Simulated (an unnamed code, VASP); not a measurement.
**CsTiS2 in VASP and in the unnamed code**

File INCAR:

```
ALGO = Normal
EDIFF = 1E-7
ENCUT = 520
GGA = PE
ISIF = 2
ISMEAR = -1
LASPH = T
LCHARG = F
LREAL = F
LWAVE = F
NBANDS = 24
NELM = 100
PREC = Accurate
SIGMA = 0.05
```

The input KPOINTS:

```
k-points
0
Gamma
  8 8 8
```

Contents of POSCAR:

```
CsTiS2
1.0
    1.8650761316      1.0768022066      7.9647750000
   -1.8650761316      1.0768022066      7.9647750000
    0.0000000000     -2.1536044133      7.9647750000
Cs Ti S
1 1 2
Direct
    0.8331600000      0.8331600000      0.8331600000
    0.0024786700      0.0024786700      0.0024786700
    0.3918236700      0.3918236700      0.3918236700
    0.6125373300      0.6125373300      0.6125373300
```

Contents of input.yaml:

```yaml
crystal:
  lattice:
    - [1.8650761316, 1.0768022066, 7.964775]
    - [-1.8650761316, 1.0768022066, 7.964775]
    - [0.0, -2.1536044133, 7.964775]
  atoms:
    - { symbol: Cs, position: [0.83316, 0.83316, 0.83316] }
    - { symbol: Ti, position: [0.00247867, 0.00247867, 0.00247867] }
    - { symbol: S, position: [0.39182367, 0.39182367, 0.39182367] }
    - { symbol: S, position: [0.61253733, 0.61253733, 0.61253733] }
hamiltonian:
  xc: pbe
  pseudopotentials: { kind: paw }
kpoints:
  mp_grid: { grid: [8, 8, 8] }
scf:
  occupations: { method: fermi_dirac, width: 0.05 }
output:
  forces: true
  stress: true
  eigenvalues: true
  write_density: true
  write_potential: true
  elf: true
  volumetric_format: npy
```

The cell comes from a database or a generator and needn't be the stable form of this composition.

Alike in both runs: task single point; functional PBE; k mesh 8 × 8 × 8; occupations fermi-dirac, width 0.05 eV; no spin polarisation.

```csv
,VASP,unnamed code
version,VASP 6.6.1,unnamed code
potentials or method,"VASP PAW PBE potentials, release 64 (Cs_sv, Ti_sv, S)",unnamed-code PAW
plane-wave cutoff (eV),520,420
valence electrons in the cell,33,33
```

```csv
,VASP,unnamed code,unnamed code less VASP
gap on the k mesh at the Fermi level (eV),none,none,-
pressure (GPa),-0.8,-0.9,-0.10
largest component of the traceless stress (GPa),0.96,0.95,-0.005
rms of the force components (eV/Å),0.025,0.028,+0.0034
```

Atom by atom the forces differ by 0.004 eV/Å (rms over components). A gap of «none» marks a metal or a gap that the smearing closes.

The runs have no spin-orbit coupling, so splittings on Cs are missing.

Time and hardware:

|  | VASP | unnamed code |
| --- | --- | --- |
| wall time | not given | 7.6 s |
| run on | 1 core | 2 threads |
| processor | Intel Xeon Platinum 8375C (Ice Lake) | Arm Neoverse V2 |
| launch command | `mpirun -np 1 vasp_std > vasp.out` | `dft run input.yaml --threads 2 --pin off --max-ram 5120MiB --backend cpu --events-out ev --progress --plain --runs-dir out` |

Each run was timed once on a host shared with other jobs, which can slow it. A time includes anything else that the run computed. The unnamed code was a development build.
